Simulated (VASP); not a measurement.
# GaSn3 (Fm-3m) in VASP: single point with PBEsol+D3(BJ)

Aim: the single point of GaSn3 with PBEsol+D3(BJ).

All numbers are computed with VASP 6.6.1; they aren't measurements. Logs are shortened: lines on timing, memory, paths and dates and some standing lists are left out, and cuts for length are marked.

## (1) The cell of the first run

The structure is cubic, space group Fm-3m (No. 225). Conventional cell: a = 7.412 Å, b = 7.412 Å, c = 7.412 Å, α = 90.00°, β = 90.00°, γ = 90.00°. Ga (site symmetry m-3m) has 14 Sn at 3.21 to 3.71 Å within 4.2 Å. Sn (site symmetry -43m) has 4 Ga at 3.21 Å and 10 Sn at 3.21 to 3.71 Å within 4.2 Å. Sn (site symmetry m-3m) has 8 Sn at 3.21 Å and 6 Ga at 3.71 Å within 4.2 Å.

## (2) Single point, PBEsol+D3(BJ)

Contents of INCAR:

```
SYSTEM = GaSn3
PREC     = Accurate       ! precision mode
ENCUT    = 520            ! plane-wave cutoff, eV
EDIFF    = 1E-6           ! SCF threshold, eV
ISMEAR   = -1             ! smearing method
SIGMA    = 0.1            ! smearing width, eV
LREAL    = .False.        ! projectors in reciprocal space
LASPH    = .True.         ! aspherical terms in the spheres
NELM     = 80             ! most SCF steps
ALGO     = Normal         ! electronic algorithm
ISIF     = 2              ! what is computed and relaxed
LWAVE    = .False.        ! write WAVECAR
LCHARG   = .False.        ! write CHGCAR
GGA      = PS             ! functional
IVDW     = 12             ! dispersion correction
NBANDS   = 36             ! bands
ISYM     = 0
```

Contents of KPOINTS:

```
Automatic mesh
0
Gamma
  6 6 6
  0.5 0.5 0.5
```

Contents of POSCAR:

```
GaSn3
1.0
    0.0000000000      3.7059570000      3.7059570000
    3.7059570000      0.0000000000      3.7059570000
    3.7059570000      3.7059570000      0.0000000000
Ga Sn
1 3
Direct
    0.0000000000      0.0000000000      0.0000000000
    0.2500000000      0.2500000000      0.2500000000
    0.7500000000      0.7500000000      0.7500000000
    0.5000000000      0.5000000000      0.5000000000
```

Potentials or basis: VASP PAW PBE potentials, release 64 (Ga_d, Sn_d).

The run is started by

```bash
$ cat potpaw_PBE.64/Ga_d/POTCAR potpaw_PBE.64/Sn_d/POTCAR > POTCAR
$ mpirun -np 1 vasp_std > vasp.out
```

OUTCAR:

```text
SYSTEM = GaSn3
   PREC = Accurate
   ENCUT = 520
   EDIFF = 1E-6
   ISMEAR = -1
   LREAL = .False.
   LASPH = .True.
   NELM = 80
   ISIF = 2
   GGA = PS
   IVDW = 12
   ISYM = 0
 IVDW          = 12

 ion  position               nearest neighbor table
   1  0.000  0.000  0.000-   2 3.21   3 3.21   3 3.21   3 3.21   3 3.21   2 3.21   2 3.21   2 3.21

   2  0.250  0.250  0.250-   1 3.21   4 3.21   1 3.21   1 3.21   1 3.21   4 3.21   4 3.21   4 3.21
                             3 3.71   3 3.71   3 3.71   3 3.71   3 3.71   3 3.71
   3  0.750  0.750  0.750-   1 3.21   4 3.21   4 3.21   4 3.21   4 3.21   1 3.21   1 3.21   1 3.21
                             2 3.71   2 3.71   2 3.71   2 3.71   2 3.71   2 3.71
   4  0.500  0.500  0.500-   2 3.21   3 3.21   2 3.21   2 3.21   2 3.21   3 3.21   3 3.21   3 3.21

IMPORTANT INFORMATION: All symmetrisations will be switched off!
NOSYMM: (Re-)initialisation of all symmetry stuff for point group C_1.

----------------------------------------------------------------------------------------

                                     Primitive cell

  volume of cell :     101.7961

  direct lattice vectors                    reciprocal lattice vectors
     0.000000000  3.705957000  3.705957000    -0.134917917  0.134917917  0.134917917
     3.705957000  0.000000000  3.705957000     0.134917917 -0.134917917  0.134917917
     3.705957000  3.705957000  0.000000000     0.134917917  0.134917917 -0.134917917

  length of vectors
     5.241014651  5.241014651  5.241014651     0.233684688  0.233684688  0.233684688

  position of ions in fractional coordinates (direct lattice)
     0.000000000  0.000000000  0.000000000
     0.250000000  0.250000000  0.250000000
     0.750000000  0.750000000  0.750000000
     0.500000000  0.500000000  0.500000000

  ion indices of the primitive-cell ions
   primitive index   ion index
                 1           1
                 2           2
                 3           3
                 4           4

----------------------------------------------------------------------------------------

 KPOINTS: Automatic mesh

Automatic generation of k-mesh.
 Grid dimensions read from file:
 generate k-points for:    6    6    6

 Generating k-lattice:

  Cartesian coordinates                     Fractional coordinates (reciprocal lattice)
    -0.022486320  0.022486320  0.022486320     0.166666667  0.000000000  0.000000000
     0.022486320 -0.022486320  0.022486320     0.000000000  0.166666667  0.000000000
     0.022486320  0.022486320 -0.022486320     0.000000000  0.000000000  0.166666667

  Length of vectors
     0.038947448  0.038947448  0.038947448

  Shift w.r.t. Gamma in fractional coordinates (k-lattice)
     0.500000000  0.500000000  0.500000000

 Subroutine IBZKPT returns following result:
 ===========================================

 Found    432 irreducible k-points:

 Following reciprocal coordinates:
            Coordinates               Weight
  0.083333  0.083333  0.083333      2.000000
  0.083333  0.000000  0.000000      2.000000
  0.000000  0.000000 -0.083333      2.000000
  0.000000  0.083333  0.000000      2.000000
  0.250000  0.083333  0.083333      2.000000
  0.083333  0.250000  0.083333      2.000000
[... 16 lines left out ...]
  0.000000  0.333333 -0.083333      2.000000
  0.333333  0.000000 -0.083333      2.000000
 [... further k-points ...]
   k-points           NKPTS =    432   k-points in BZ     NKDIM =    432   number of bands    NBANDS=     36
   number of dos      NEDOS =    301   number of ions     NIONS =      4
   total plane-waves  NPLWV =  64000
   dimension x,y,z NGX =    40 NGY =   40 NGZ =   40
   dimension x,y,z NGXF=    80 NGYF=   80 NGZF=   80
   ions per type =               1   3
   NGX,Y,Z   is equivalent  to a cutoff of  12.69, 12.69, 12.69 a.u.
   NGXF,Y,Z  is equivalent  to a cutoff of  25.38, 25.38, 25.38 a.u.
 SYSTEM =  GaSn3
   PREC   = accura    normal or accurate (medium, high low for compatibility)
   ISTART =      0    job   : 0-new  1-cont  2-samecut
   ICHARG =      2    charge: 1-file 2-atom 10-const
   ISPIN  =      1    spin polarized calculation?
   LNONCOLLINEAR =      F non collinear calculations
   LSORBIT =      F    spin-orbit coupling
   LASPH  =      T    aspherical Exc in radial PAW
   ENCUT  =  520.0 eV  38.22 Ry    6.18 a.u.   9.74  9.74  9.74*2*pi/ulx,y,z
   NELM   =     80;   NELMIN=  2; NELMDL= -5     # of ELM steps
   EDIFF  = 0.1E-05   stopping-criterion for ELM
   LREAL  =      F    real-space projection
   EDIFFG = 0.1E-04   stopping-criterion for IOM
   NSW    =      0    number of steps for IOM
   IBRION =     -1    ionic relax: 0-MD 1-quasi-New 2-CG
   NFREE  =      0    steps in history (QN), initial steepest desc. (CG)
   ISIF   =      2    stress and relaxation
   ISYM   =      0    0-nonsym 1-usesym 2-fastsym
   POTIM  = 0.5000    time-step for ionic-motion
   TEBEG  =    0.0;   TEEND  =   0.0 temperature during run
   PSTRESS=    0.0 pullay stress
   NELECT =      55.0000    total number of electrons
   NUPDOWN=      -1.0000    fix difference up-down
   EMIN   =  10.00;   EMAX   =-10.00  energy-range for DOS
   EFERMI =   0.00;   METHOD = LEGACY
   ISMEAR =    -1;   SIGMA  =   0.10  broadening in eV -4-tet -1-fermi 0-gaus
   EFERMI_NEDOS =   21; number of points for ismear=-14 and -15
   IALGO  =     38    algorithm
   IMIX   =      4    mixing-type and parameters
     AMIX     =   0.40;   BMIX     =  1.00
     AMIX_MAG =   1.60;   BMIX_MAG =  1.00
  volume/ion in A,a.u.               =      25.45       171.74
  Fermi-wavevector in a.u.,A,eV,Ry     =   1.333374  2.519712 24.189615  1.777887
  Thomas-Fermi vector in A             =   2.462237
   LORBIT       =      0    0 simple, 1 ext, 2 COOP (PROOUT), +10 PAW based schemes
   GGA     = PS    functional components
   LHFCALC =     F    Hartree Fock is set to
   AEXX    =    0.0000 exact exchange contribution
   IVDW    =    12    specifies the selected vdW correction
   LEPSILON=     F    determine dielectric tensor
   LRPA    =     F    only Hartree local field effects (RPA)
 non-spin polarized calculation
  energy-cutoff  :      520.00
  volume of cell :      101.80
 maximum number of plane-waves:      2757
   NGX = 19   NGY = 19   NGZ = 19

 number of electron      55.0000030 magnetization

 Free energy of the ion-electron system (eV)
  ---------------------------------------------------
  ext. energy  EPLUGINS =         0.00000000
  ---------------------------------------------------
  free energy    TOTEN  =       -15.91965943 eV

  energy without entropy =      -15.84971391  energy(sigma->0) =      -15.88468667

 E-fermi :   7.2972     XC(G=0): -10.5615

 val. band max:        7.2919758885   @ k =  -0.4167  -0.4167   0.2500
 cond. band min:       7.3187642652   @ k =   0.0000   0.0000  -0.0833
 fundamental gap:      0.0267883767
 Fermi energy:         7.2972294841

 k-point     1 :       0.0833    0.0833    0.0833
  band No.  band energies     occupation
      1     -14.1233      2.00000
      2     -14.1233      2.00000
      3     -14.1200      2.00000
      4     -14.1196      2.00000
      5     -14.1196      2.00000
      6     -14.0646      2.00000
[... 28 lines left out ...]
     35      11.7769      0.00000
     36      15.5354      0.00000

 k-point     2 :       0.0833    0.0000    0.0000
  band No.  band energies     occupation
      1     -14.1233      2.00000
      2     -14.1233      2.00000
      3     -14.1200      2.00000
      4     -14.1196      2.00000
      5     -14.1196      2.00000
      6     -14.0646      2.00000
[... 28 lines left out ...]
     35      11.7769      0.00000
     36      15.5354      0.00000

 k-point     3 :       0.0000    0.0000   -0.0833
  band No.  band energies     occupation
      1     -14.1233      2.00000
      2     -14.1233      2.00000
      3     -14.1200      2.00000
      4     -14.1196      2.00000
      5     -14.1196      2.00000
      6     -14.0646      2.00000
[... 28 lines left out ...]
     35      11.7769      0.00000
     36      15.5336      0.00000

 k-point     4 :       0.0000    0.0833    0.0000
  band No.  band energies     occupation
      1     -14.1233      2.00000
      2     -14.1233      2.00000
      3     -14.1200      2.00000
      4     -14.1196      2.00000
      5     -14.1196      2.00000
      6     -14.0646      2.00000
[... 28 lines left out ...]
     35      11.7769      0.00000
     36      15.5367      0.00000

 k-point     5 :       0.2500    0.0833    0.0833
  band No.  band energies     occupation
      1     -14.1345      2.00000
      2     -14.1256      2.00000
      3     -14.1234      2.00000
      4     -14.1124      2.00000
      5     -14.1093      2.00000
      6     -14.0626      2.00000
[... 655 lines left out ...]
 k-point    22 :       0.0833   -0.3333    0.0000
  band No.  band energies     occupation
      1     -14.1430      2.00000
      2     -14.1392      2.00000
      3     -14.1210      2.00000
      4     -14.0879      2.00000
      5     -14.0830      2.00000
      6     -14.0510      2.00000
[... 28 lines left out ...]
     35      12.7156      0.00000
     36      13.5339      0.00000

 k-point    23 :       0.0000    0.3333   -0.0833
  band No.  band energies     occupation
      1     -14.1430      2.00000
      2     -14.1392      2.00000
      3     -14.1210      2.00000
      4     -14.0879      2.00000
      5     -14.0830      2.00000
      6     -14.0510      2.00000
[... 28 lines left out ...]
     35      12.7156      0.00000
     36      13.5339      0.00000

 k-point    24 :       0.3333    0.0000   -0.0833
  band No.  band energies     occupation
      1     -14.1430      2.00000
      2     -14.1392      2.00000
      3     -14.1210      2.00000
      4     -14.0879      2.00000
      5     -14.0830      2.00000
      6     -14.0510      2.00000
[... 28 lines left out ...]
     35      12.7156      0.00000
     36      13.5339      0.00000

 [... further k-points ...]

------------------------ aborting loop because EDIFF is reached ----------------------------------------

 Edisp (eV)   -1.44674

 E8    (eV) :    -1.0168

  FORCE on cell =-STRESS in cart. coord.  units (eV):
  Direction    XX          YY          ZZ          XY          YZ          ZX
  --------------------------------------------------------------------------------------
  -------------------------------------------------------------------------------------
  Total      -2.70514    -2.70512    -2.70514     0.00001     0.00001     0.00002
  in kB     -42.57642   -42.57616   -42.57640     0.00023     0.00013     0.00028
  external pressure =      -42.58 kB  Pullay stress =        0.00 kB

 VOLUME and BASIS-vectors are now :
 -----------------------------------------------------------------------------
  energy-cutoff  :      520.00
  volume of cell :      101.80
      direct lattice vectors                 reciprocal lattice vectors
     0.000000000  3.705957000  3.705957000    -0.134917917  0.134917917  0.134917917
     3.705957000  0.000000000  3.705957000     0.134917917 -0.134917917  0.134917917
     3.705957000  3.705957000  0.000000000     0.134917917  0.134917917 -0.134917917

 POSITION                                       TOTAL-FORCE (eV/Angst)
 -----------------------------------------------------------------------------------
      0.00000      0.00000      0.00000        -0.000001      0.000002     -0.000001
      1.85298      1.85298      1.85298         0.000002      0.000003      0.000002
      5.55894      5.55894      5.55894        -0.000004     -0.000001      0.000007
      3.70596      3.70596      3.70596         0.000003     -0.000004     -0.000008
 -----------------------------------------------------------------------------------
    total drift:                                0.000007     -0.000003     -0.000002

  FREE ENERGIE OF THE ION-ELECTRON SYSTEM (eV)
  ---------------------------------------------------
  free  energy   TOTEN  =       -17.3663951125 eV

  energy  without entropy=      -17.2964495996  energy(sigma->0) =      -17.33142236
```

It took 22 min on 1 thread of AMD EPYC 7R43 (Zen 3), shared host; peak memory 1.2 GiB.

Results:

* Free energy: -17.3664 eV
* Pressure: -4.3 GPa
* Band gap on the k mesh: zero (an odd number of electrons rules out a gap without spin polarisation)
* Dispersion energy per atom: -0.362 eV

Levels at points of the mesh, in eV from the Fermi level:
| k point | band 25 | band 26 | band 27 | band 28 | band 29 | band 30 |
| --- | --- | --- | --- | --- | --- | --- |
| (0.08, 0.08, 0.08) | -1.86 | -1.64 | -1.64 | -0.70 | -0.70 | -0.05 |

Caveat: the cell stands under tension; the PAW data sets were made with another functional, which shifts forces and pressure a little; spin-orbit coupling is left out, which moves the levels of the heavy elements.

The gap in the log of VASP goes by the Fermi energy; the results here count the filled bands.